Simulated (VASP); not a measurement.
# Rb11B4S12 (a cell with a defect) in VASP: further runs

Rb11B4S12 (a cell with a defect) is run at these levels: PBEsol; tasks: single point.

Program: VASP 6.6.1. These are calculated values, not measurements. Logs are shortened: lines on timing, memory, paths and dates and some standing lists are left out, and cuts for length are marked.

### Step 1. The cell of the first run

The cell holds a defect, 27 atoms: a = 10.419 Å, b = 6.411 Å, c = 13.124 Å, α = 90.00°, β = 104.62°, γ = 90.00°.

### Step 2. Single point, PBEsol

INCAR

```
SYSTEM = Rb11B4S12
ALGO = Normal ; EDIFF = 1E-7
ENCUT = 520 ; GGA = PS
ISIF = 2 ; ISMEAR = -1
LASPH = .TRUE. ; LCHARG = .FALSE.
LREAL = Auto ; LWAVE = .FALSE.
NBANDS = 110 ; NELECT = 184.0
NELM = 60 ; PREC = Accurate
SIGMA = 0.05
```

KPOINTS

```
k-points
0
G
  1 2 1
  0 0 0
```

POSCAR

```
Rb11B4S12
1.0
   10.4190950000      0.0000000000      0.0000000000
    0.0000000000      6.4112590000      0.0000000000
   -3.3128600000      0.0000000000     12.6986070000
Rb B S
11 4 12
Direct
    0.6947568883      0.1509219952      0.0180019745
    0.2661322363      0.6879304049      0.4862738094
    0.2289686626      0.9307688240      0.9337087131
    0.9323442816      0.6788214296      0.6340695479
   -0.0019727917      0.3279543066      0.8559206533
    0.0139264630      0.2550513090      0.3688357314
    0.9839844369      0.6846549172      0.1277226707
    0.6088417299      0.8978267763      0.6611748832
    0.4263466779      0.4457002907      0.8145066620
    0.4626963390      0.0593487176      0.3319419209
    0.5948881299      0.5476771411      0.2432629028
    0.7404894083      0.6368016017      0.8889085236
    0.2747309533      0.1271357155      0.6287461294
    0.2170915458      0.3604752202      0.1307623742
    0.7925116558      0.8843816792      0.3739229035
    0.6860995308      0.4483206809      0.7811486724
    0.3059078795      0.8757562282      0.7044315963
    0.2923223016      0.4890615088      0.2605403884
    0.7299156569      0.0758977293      0.2641707079
    0.8829694284      0.8180920471      0.8879162888
    0.1374627498      0.2841875519      0.6431414091
    0.1002543297      0.1491282757      0.1125792774
    0.9570701352      0.7825919995      0.3883969320
    0.6947486730      0.7598039636      0.4605544529
    0.2885694795      0.4539514002      0.0132612971
    0.3475618288      0.1606704705      0.5155604863
    0.6751682053      0.6356629798      1.0049448731
```

Potentials or basis: VASP PAW PBE potentials, release 64 (Rb_sv, B, S).

Command:

```bash
cat potpaw_PBE.64/Rb_sv/POTCAR potpaw_PBE.64/B/POTCAR potpaw_PBE.64/S/POTCAR > POTCAR
mpirun -np 1 vasp_std > vasp.out
```

OUTCAR:

```text
SYSTEM = Rb11B4S12
   EDIFF = 1E-7
   ENCUT = 520
   GGA = PS
   ISIF = 2
   ISMEAR = -1
   LASPH = .TRUE.
   LREAL = Auto
   NELECT = 184.0
   NELM = 60
   PREC = Accurate

 ion  position               nearest neighbor table
   1  0.695  0.151  0.018-  27 3.12  19 3.19  27 3.31  20 3.61  16 3.63  12 3.63  12 3.79   9 3.84
                            22 4.09  11 4.22   7 4.23   5 4.38   7 4.55   8 4.82   3 4.90   6 5.00
   2  0.266  0.688  0.486-  17 3.04  26 3.14  23 3.21  18 3.30  13 3.37  26 3.48  21 3.76   6 3.86
                             8 3.96  10 4.01   4 4.39   9 4.49   6 4.52   7 4.88  10 5.16  11 5.31
   3  0.229  0.931  0.934-  25 3.24  22 3.30  17 3.32   5 3.48  25 3.52  20 3.58  14 3.80   9 4.24
                             7 4.33   9 4.38   5 4.53   4 4.64   1 4.90  10 5.24  11 5.41
   4  0.932  0.679  0.634-  24 2.96  21 3.29  23 3.37   5 3.61  15 3.61  20 3.61   8 3.75  16 3.87
                            17 3.97   2 4.39   3 4.64   6 4.66   5 5.03   6 5.29   9 5.31  11 5.50
   5  0.998  0.328  0.856-  16 3.24  25 3.31  20 3.43  12 3.45  22 3.46  21 3.47   3 3.48  20 3.54
                             4 3.61  14 3.76   7 4.27   1 4.38   3 4.53   9 4.69   4 5.03   8 5.03
   6  0.014  0.255  0.369-  23 3.11  19 3.15  15 3.32  23 3.45  21 3.51  26 3.57  22 3.76  18 3.84
                             2 3.86  13 3.87   7 4.15   2 4.52  11 4.65   4 4.66   7 4.79  10 4.98
   7  0.984  0.685  0.128-  20 3.17  14 3.19  27 3.23  22 3.24  18 3.48  12 3.51  23 3.56  22 3.66
                            25 4.11   6 4.15   1 4.23   5 4.27   3 4.33   1 4.55  11 4.75   6 4.79
   8  0.609  0.898  0.661-  24 3.12  16 3.29  17 3.35  26 3.36  12 3.40  20 3.60  13 3.70   4 3.75
                            16 3.87   2 3.96   9 4.24  10 4.33   9 4.68   1 4.82   5 5.03   5 5.58
   9  0.426  0.446  0.815-  16 2.85  17 3.22  13 3.27  25 3.28  27 3.34  12 3.40  21 3.43   1 3.84
                            17 4.01  26 4.22   3 4.24   8 4.24   3 4.38   2 4.49   8 4.68   5 4.69
  10  0.463  0.059  0.332-  26 3.02  19 3.13  24 3.21  18 3.28  15 3.52  14 3.72  11 3.72  11 3.85
                             2 4.01  18 4.07  22 4.17   8 4.33   6 4.98   2 5.16   3 5.24   1 5.31
  11  0.595  0.548  0.243-  24 3.09  15 3.17  18 3.24  19 3.32  27 3.48  19 3.65  10 3.72  25 3.85
                            10 3.85  23 4.06   1 4.22   6 4.65   7 4.75   1 5.13   2 5.31   3 5.41
  12  0.740  0.637  0.889-  27 1.82  16 1.84  20 1.89   8 3.40   9 3.40   5 3.45   7 3.51   1 3.63
                             1 3.79
  13  0.275  0.127  0.629-  21 1.80  26 1.84  17 1.88   9 3.27   2 3.37   8 3.70   6 3.87
  14  0.217  0.360  0.131-  22 1.80  18 1.88  25 1.97   7 3.19  10 3.72   5 3.76   3 3.80
  15  0.793  0.884  0.374-  23 1.80  19 1.88  24 1.88  11 3.17   6 3.32  10 3.52   4 3.61
  16  0.686  0.448  0.781-  12 1.84   9 2.85   5 3.24   8 3.29   1 3.63   8 3.87   4 3.87
  17  0.306  0.876  0.704-  13 1.88   2 3.04   9 3.22   3 3.32   8 3.35   4 3.97   9 4.01
  18  0.292  0.489  0.261-  14 1.88  11 3.24  10 3.28   2 3.30   7 3.48   6 3.84  10 4.07
  19  0.730  0.076  0.264-  15 1.88  10 3.13   6 3.15   1 3.19  11 3.32  11 3.65
  20  0.883  0.818  0.888-  12 1.89   7 3.17   5 3.43   5 3.54   3 3.58   8 3.60   1 3.61   4 3.61

  21  0.137  0.284  0.643-  13 1.80   4 3.29   9 3.43   5 3.47   6 3.51   2 3.76
  22  0.100  0.149  0.113-  14 1.80   7 3.24   3 3.30   5 3.46   7 3.66   6 3.76   1 4.09  10 4.17

  23  0.957  0.783  0.388-  15 1.80   6 3.11   2 3.21   4 3.37   6 3.45   7 3.56  11 4.06
  24  0.695  0.760  0.461-  15 1.88   4 2.96  11 3.09   8 3.12  10 3.21
  25  0.289  0.454  0.013-  14 1.97   3 3.24   9 3.28   5 3.31   3 3.52  11 3.85   7 4.11
  26  0.348  0.161  0.516-  13 1.84  10 3.02   2 3.14   8 3.36   2 3.48   6 3.57   9 4.22
  27  0.675  0.636  0.005-  12 1.82   1 3.12   7 3.23   1 3.31   9 3.34  11 3.48

  LATTYP: Found a simple monoclinic cell.
 ALAT       =    10.4190950000
 B/A-ratio  =     0.6153374165
 C/A-ratio  =     1.2595748360
 COS(beta)  =    -0.2524347327

  Lattice vectors:

[... 45 lines left out ...]
   IALGO  =     38    algorithm
   IMIX   =      4    mixing-type and parameters
     AMIX     =   0.40;   BMIX     =  1.00
     AMIX_MAG =   1.60;   BMIX_MAG =  1.00
  volume/ion in A,a.u.               =      31.42       212.01
  Fermi-wavevector in a.u.,A,eV,Ry     =   0.983643  1.858816 13.164373  0.967554
  Thomas-Fermi vector in A             =   2.114817
   LORBIT       =      0    0 simple, 1 ext, 2 COOP (PROOUT), +10 PAW based schemes
   GGA     = PS    functional components
   LHFCALC =     F    Hartree Fock is set to
   AEXX    =    0.0000 exact exchange contribution
   IVDW    =     0    specifies the selected vdW correction
   LEPSILON=     F    determine dielectric tensor
   LRPA    =     F    only Hartree local field effects (RPA)
 non-spin polarized calculation
  energy-cutoff  :      520.00
  volume of cell :      848.26
 maximum number of plane-waves:     22864
 NGX is ok and might be reduce to    80
   NGX = 39   NGY = 23   NGZ = 49

 number of electron     183.9999999 magnetization

 Free energy of the ion-electron system (eV)
  ---------------------------------------------------
  ext. energy  EPLUGINS =         0.00000000
  ---------------------------------------------------
  free energy    TOTEN  =      -115.95768610 eV

  energy without entropy =     -115.95768610  energy(sigma->0) =     -115.95768610

 E-fermi :   1.8469     XC(G=0):  -7.7378

 val. band max:        0.6936310657   @ k =   0.0000   0.0000   0.0000
 cond. band min:       2.9717932223   @ k =   0.0000   0.0000   0.0000
 fundamental gap:      2.2781621565
 Fermi energy:         1.8469014914

 k-point     1 :       0.0000    0.0000    0.0000
  band No.  band energies     occupation
      1     -26.0303      2.00000
      2     -25.9632      2.00000
      3     -25.8992      2.00000
      4     -25.8509      2.00000
      5     -25.8150      2.00000
      6     -25.7612      2.00000
[... 96 lines left out ...]
    103       4.9500      0.00000
    104       5.0193      0.00000

 k-point     2 :       0.0000    0.5000    0.0000
  band No.  band energies     occupation
      1     -26.0299      2.00000
      2     -25.9593      2.00000
      3     -25.9025      2.00000
      4     -25.8512      2.00000
      5     -25.8106      2.00000
      6     -25.7610      2.00000
[... 96 lines left out ...]
    103       4.9066      0.00000
    104       4.9870      0.00000
 [bands above 104 left out]

------------------------ aborting loop because EDIFF is reached ----------------------------------------

  FORCE on cell =-STRESS in cart. coord.  units (eV):
  Direction    XX          YY          ZZ          XY          YZ          ZX
  --------------------------------------------------------------------------------------
  -------------------------------------------------------------------------------------
  Total        6.2057306      3.8156464      0.9627424     -2.3179153      1.2648875      2.2071851
  in kB       11.7212545      7.2069133      1.8184077     -4.3780300      2.3890931      4.1688852
  external PRESSURE =       6.9155252 kB  Pullay stress =       0.0000000 kB

 VOLUME and BASIS-vectors are now :
 -----------------------------------------------------------------------------
  energy-cutoff  :      520.00
  volume of cell :      848.26
      direct lattice vectors                 reciprocal lattice vectors
    10.419095000  0.000000000  0.000000000     0.095977626  0.000000000  0.025039001
     0.000000000  6.411259000  0.000000000     0.000000000  0.155975605  0.000000000
    -3.312860000  0.000000000 12.698607000     0.000000000  0.000000000  0.078748795

 POSITION                                       TOTAL-FORCE (eV/Angst)
 -----------------------------------------------------------------------------------
      7.17910      0.96760      0.22860         0.301678     -0.396738     -0.095529
      1.16190      4.41050      6.17500        -0.105565     -0.586007     -0.244415
     -0.70760      5.96740     11.85680         0.050516     -0.070807      0.116629
      7.61360      4.35210      8.05180         0.655672      0.007728      0.210597
      7.56300      2.10260     10.86900        -0.069147     -0.070789      0.175077
     -1.07680      1.63520      4.68370         0.524591      0.215687      0.112153
[... 19 lines left out ...]
      1.91330      1.03010      6.54690        -0.152322      0.409230      0.857094
      7.01826      4.07540      0.06279        -0.260936      0.177902     -0.139025
 -----------------------------------------------------------------------------------
    total drift:                                0.004271      0.000976      0.007548

  FREE ENERGIE OF THE ION-ELECTRON SYSTEM (eV)
  ---------------------------------------------------
  free  energy   TOTEN  =      -115.9576861021 eV

  energy  without entropy=     -115.9576861017  energy(sigma->0) =     -115.95768610
```

Wall time 15 min (1 thread of Intel Xeon 8259CL, shared host); peak memory 0.79 GiB.

What came out:

| Property | Result |
| --- | --- |
| Free energy | -115.9577 eV |
| Largest force | 1.705 eV/Å |

Forces on the atoms (eV/Å):
```
Rb   0.302 -0.397 -0.096
Rb  -0.106 -0.586 -0.244
Rb   0.051 -0.071  0.117
Rb   0.656  0.008  0.211
Rb  -0.069 -0.071  0.175
Rb   0.525  0.216  0.112
Rb   0.101  0.160  0.382
Rb  -0.200  0.350  0.234
Rb  -1.144  0.096  0.087
Rb  -0.376 -0.040 -0.233
Rb   0.025 -0.046 -0.541
B    0.845 -0.009  0.108
B   -0.277 -1.324 -0.706
B    1.564  0.665 -0.142
B   -0.312 -0.277 -0.090
S    0.996  0.089 -0.021
S    0.280  0.737  0.472
S   -0.487 -0.239 -0.856
S   -0.314 -0.477  0.605
S   -0.532 -0.204 -0.489
S   -0.284  0.545  0.256
S   -0.214  0.381 -0.001
S    0.231 -0.299 -0.060
S   -0.046  0.812 -0.903
S   -0.799 -0.606  0.905
S   -0.152  0.409  0.857
S   -0.261  0.178 -0.139
```

Levels at points of the mesh, in eV from the Fermi level:
```tsv
k point	band 90	band 91	band 92	band 93	band 94	band 95
(0.00, 0.00, 0.00)	-1.44	-1.30	-1.15	1.12	1.52	1.76
(0.00, 0.50, 0.00)	-1.53	-1.29	-1.17	1.32	1.54	1.58
```

Caveat: the k points lie up to 0.62 Å⁻¹ apart; the cell carries a net charge on a neutralising background, which shifts energy and pressure; the cell is charged against a uniform background, so pressure and absolute levels hang on convention; the PAW data sets were made with another functional, which shifts forces and pressure a little.

### Step 3. Single point, PBEsol

INCAR

```
PREC = Accurate
ENCUT = 520
EDIFF = 1E-6
ISMEAR = -1
SIGMA = 0.05
LREAL = Auto
LASPH = T
NELM = 80
ALGO = Normal
ISIF = 2
LWAVE = F
LCHARG = T
GGA = PS
LELF = T
LVHAR = T
NBANDS = 110
NELECT = 184.0
```

KPOINTS

```
Automatic mesh
0
Gamma
  1 2 1
```

POSCAR

```
Rb11B4S12
1.0
   10.4190950000      0.0000000000      0.0000000000
    0.0000000000      6.4112590000      0.0000000000
   -3.3128600000      0.0000000000     12.6986070000
Rb B S
11 4 12
Direct
    0.7123200620      0.1156247158     -0.0243806269
    0.3192207925      0.6204865534      0.5100401957
    0.2347094369      0.8952999715      0.9855411700
    0.9449165136      0.6550819426      0.6097676698
    0.0067138120      0.2829553447      0.8923262213
    0.0478193252      0.2249168221      0.3828215174
    0.9827270656      0.7709562194      0.1481579830
    0.6262718253      1.0257267722      0.6693568830
    0.3871897457      0.4706095948      0.8059702926
    0.3818311223      0.0691439856      0.3139084468
    0.5967335756      0.5292876173      0.1806969851
    0.7485989015      0.6443664185      0.8532274446
    0.2538156723      0.0766308146      0.6720264672
    0.2362635950      0.4182017916      0.1487092246
    0.7641294712      0.8592540092      0.3537238376
    0.6989693423      0.4837115456      0.7355058708
    0.3744451630      0.9615584084      0.7814636676
    0.2972552576      0.6113931757      0.2435148989
    0.6888444258      0.0388847183      0.2457198652
    0.8881880373      0.8273881932      0.8596848457
    0.0893351753      0.1721658726      0.6545678593
    0.0982444860      0.2588571137      0.1518985508
    0.9297211850      0.7379361838      0.3690326033
    0.6498273573      0.7906091456      0.4345831003
    0.3186586259      0.3513194522      0.0467374099
    0.3190048729      0.0959405945      0.5480286145
    0.6741668836      0.6244795289      0.9672635747
```

Potentials or basis: VASP PAW PBE potentials, release 64 (Rb_sv, B, S).

Command:

```bash
cat potpaw_PBE.64/Rb_sv/POTCAR potpaw_PBE.64/B/POTCAR potpaw_PBE.64/S/POTCAR > POTCAR
mpirun -np 1 vasp_std > vasp.out
```

Run time: 13 min. Hardware: 1 thread of Intel Xeon 8259CL, shared host; peak memory 0.79 GiB.

It converged, with:

```yaml
Free_energy: -116.2940 eV
Largest_force: 1.691 eV/Å
```

Forces in eV/Å, atoms in the order of the input:
```
Rb  -0.328  0.071  0.236
Rb   0.225 -0.173 -0.177
Rb   0.146 -0.420  0.122
Rb  -0.430  0.149  0.055
Rb  -0.029  0.437 -0.309
Rb  -0.669 -0.025  0.030
Rb  -0.169 -0.158 -0.143
Rb   0.143 -0.363 -0.327
Rb   0.241 -0.082  0.274
Rb   0.564  0.091  0.037
Rb   0.004  0.117  0.481
B    0.038 -0.219  0.418
B    0.968 -0.145 -1.379
B    0.386 -0.439 -0.682
B   -0.633 -0.024 -0.020
S   -0.217  0.172  0.385
S   -0.421 -0.053  0.419
S    0.208  0.859  0.730
S    0.620  0.100 -0.365
S    0.124 -0.112  0.167
S   -0.454  0.332  0.673
S   -1.383 -0.816 -0.064
S   -0.222  0.151  0.080
S    0.424 -0.197  0.428
S    0.533  0.450 -0.798
S   -0.061  0.369  0.297
S    0.390 -0.073 -0.568
```

Levels at points of the mesh, in eV from the Fermi level:
```tsv
k point	band 90	band 91	band 92	band 93	band 94	band 95
(0.00, 0.00, 0.00)	-1.62	-1.51	-0.91	0.88	1.39	1.49
(0.00, 0.50, 0.00)	-1.62	-1.58	-0.92	1.18	1.24	1.37
```

Caveat: the k points lie up to 0.62 Å⁻¹ apart; the cell carries a net charge on a neutralising background, which shifts energy and pressure; the cell is charged against a uniform background, so pressure and absolute levels hang on convention; the PAW data sets were made with another functional, which shifts forces and pressure a little.

### Step 4. Single point, PBEsol

INCAR

```
ALGO = Normal ; EDIFF = 1E-7
ENCUT = 520 ; GGA = PS
ISIF = 2 ; ISMEAR = -1
LASPH = True ; LCHARG = False
LREAL = Auto ; LWAVE = False
NBANDS = 110 ; NELECT = 184.0
NELM = 100 ; PREC = Accurate
SIGMA = 0.05
```

KPOINTS

```
k-points
0
Gamma
  1 2 1
```

POSCAR

```
Rb11B4S12
1.0
   10.4190950000      0.0000000000      0.0000000000
    0.0000000000      6.4112590000      0.0000000000
   -3.3128600000      0.0000000000     12.6986070000
Rb B S
11 4 12
Direct
    0.6834185511      0.0401325231     -0.0327201243
    0.4013958060      0.6173202486      0.4987476185
    0.2520053181      0.8770352282      1.0268370381
    0.9080446921      0.7178621235      0.6258954230
    0.0324452996      0.2958857223      0.8615669419
   -0.0545346126      0.2059345910      0.4035482002
    0.9609837749      0.7568248296      0.1615767777
    0.6192975089      1.0619755028      0.6404796999
    0.4409474237      0.4741190459      0.8412891272
    0.4172749870      0.1215049961      0.2749671677
    0.5934402501      0.5055169351      0.2024867767
    0.7871991385      0.6349766871      0.8603148361
    0.2509719542      0.0887969118      0.6318409570
    0.2196759510      0.3658251835      0.1367472826
    0.7292836495      0.8619835823      0.3478491775
    0.6916391493      0.5422491901      0.7351515013
    0.3701841074      0.9814141029      0.7534527212
    0.2805902241      0.5657547137      0.2447118806
    0.7070253410      0.0430648645      0.2359786392
    0.9231261730      0.8078288523      0.8708907993
    0.0948513974      0.1972935425      0.6552844733
    0.0584884786      0.2278959562      0.1284077852
    0.8531563996      0.6634890277      0.3635280626
    0.6428196508      0.8630442164      0.4536560585
    0.3330565045      0.3419453184      0.0457451750
    0.3108620520      0.1506724342      0.5144501283
    0.7281669114      0.5479890923      0.9727366159
```

Command:

```bash
cat potpaw_PBE.64/Rb_sv/POTCAR potpaw_PBE.64/B/POTCAR potpaw_PBE.64/S/POTCAR > POTCAR
mpirun -np 1 vasp_std > vasp.out
```

Wall time 14 min (1 thread of Intel Xeon 8259CL, shared host); peak memory 0.79 GiB.

The run converged. Its results:

* Free energy: -115.6220 eV
* Largest force: 1.821 eV/Å

Forces on the atoms (eV/Å):
```
Rb   0.016  0.159  0.030
Rb  -0.305  0.197  0.129
Rb  -0.280 -0.397 -0.275
Rb   0.471 -0.046 -0.197
Rb  -0.315  0.073  0.439
Rb   0.753  0.051  0.283
Rb   0.214 -0.244 -0.005
Rb  -0.389  0.373  0.908
Rb  -0.332  0.050 -0.554
Rb  -0.120 -0.834  0.945
Rb   0.199  0.366 -0.155
B   -0.822 -0.461  0.111
B    0.259  1.009  0.909
B   -0.775  0.856  0.076
B   -0.169 -0.064  0.384
S   -0.122 -0.408 -0.929
S   -0.054 -0.318 -0.298
S   -0.123 -0.217 -0.674
S   -0.566 -0.362 -0.263
S    0.749  0.649  0.357
S    0.425 -0.406 -0.735
S    1.742  0.523 -0.090
S    0.712 -0.219  0.085
S    0.169  0.321 -1.353
S   -0.839 -0.050 -0.108
S   -0.515 -0.580  0.144
S    0.017 -0.019  0.833
```

Levels at points of the mesh, in eV from the Fermi level:
```tsv
k point	band 88	band 89	band 90	band 91	band 92	band 93	band 94	band 95	band 96	band 97
(0.00, 0.00, 0.00)	-1.70	-1.65	-1.47	-1.34	-1.04	1.05	1.30	1.64	1.84	2.02
(0.00, 0.50, 0.00)	-1.76	-1.62	-1.50	-1.38	-1.07	1.05	1.36	1.52	1.78	2.29
```

Caveat: the k points lie up to 0.62 Å⁻¹ apart; the cell carries a net charge on a neutralising background, which shifts energy and pressure; the cell is charged against a uniform background, so pressure and absolute levels hang on convention; the PAW data sets were made with another functional, which shifts forces and pressure a little.
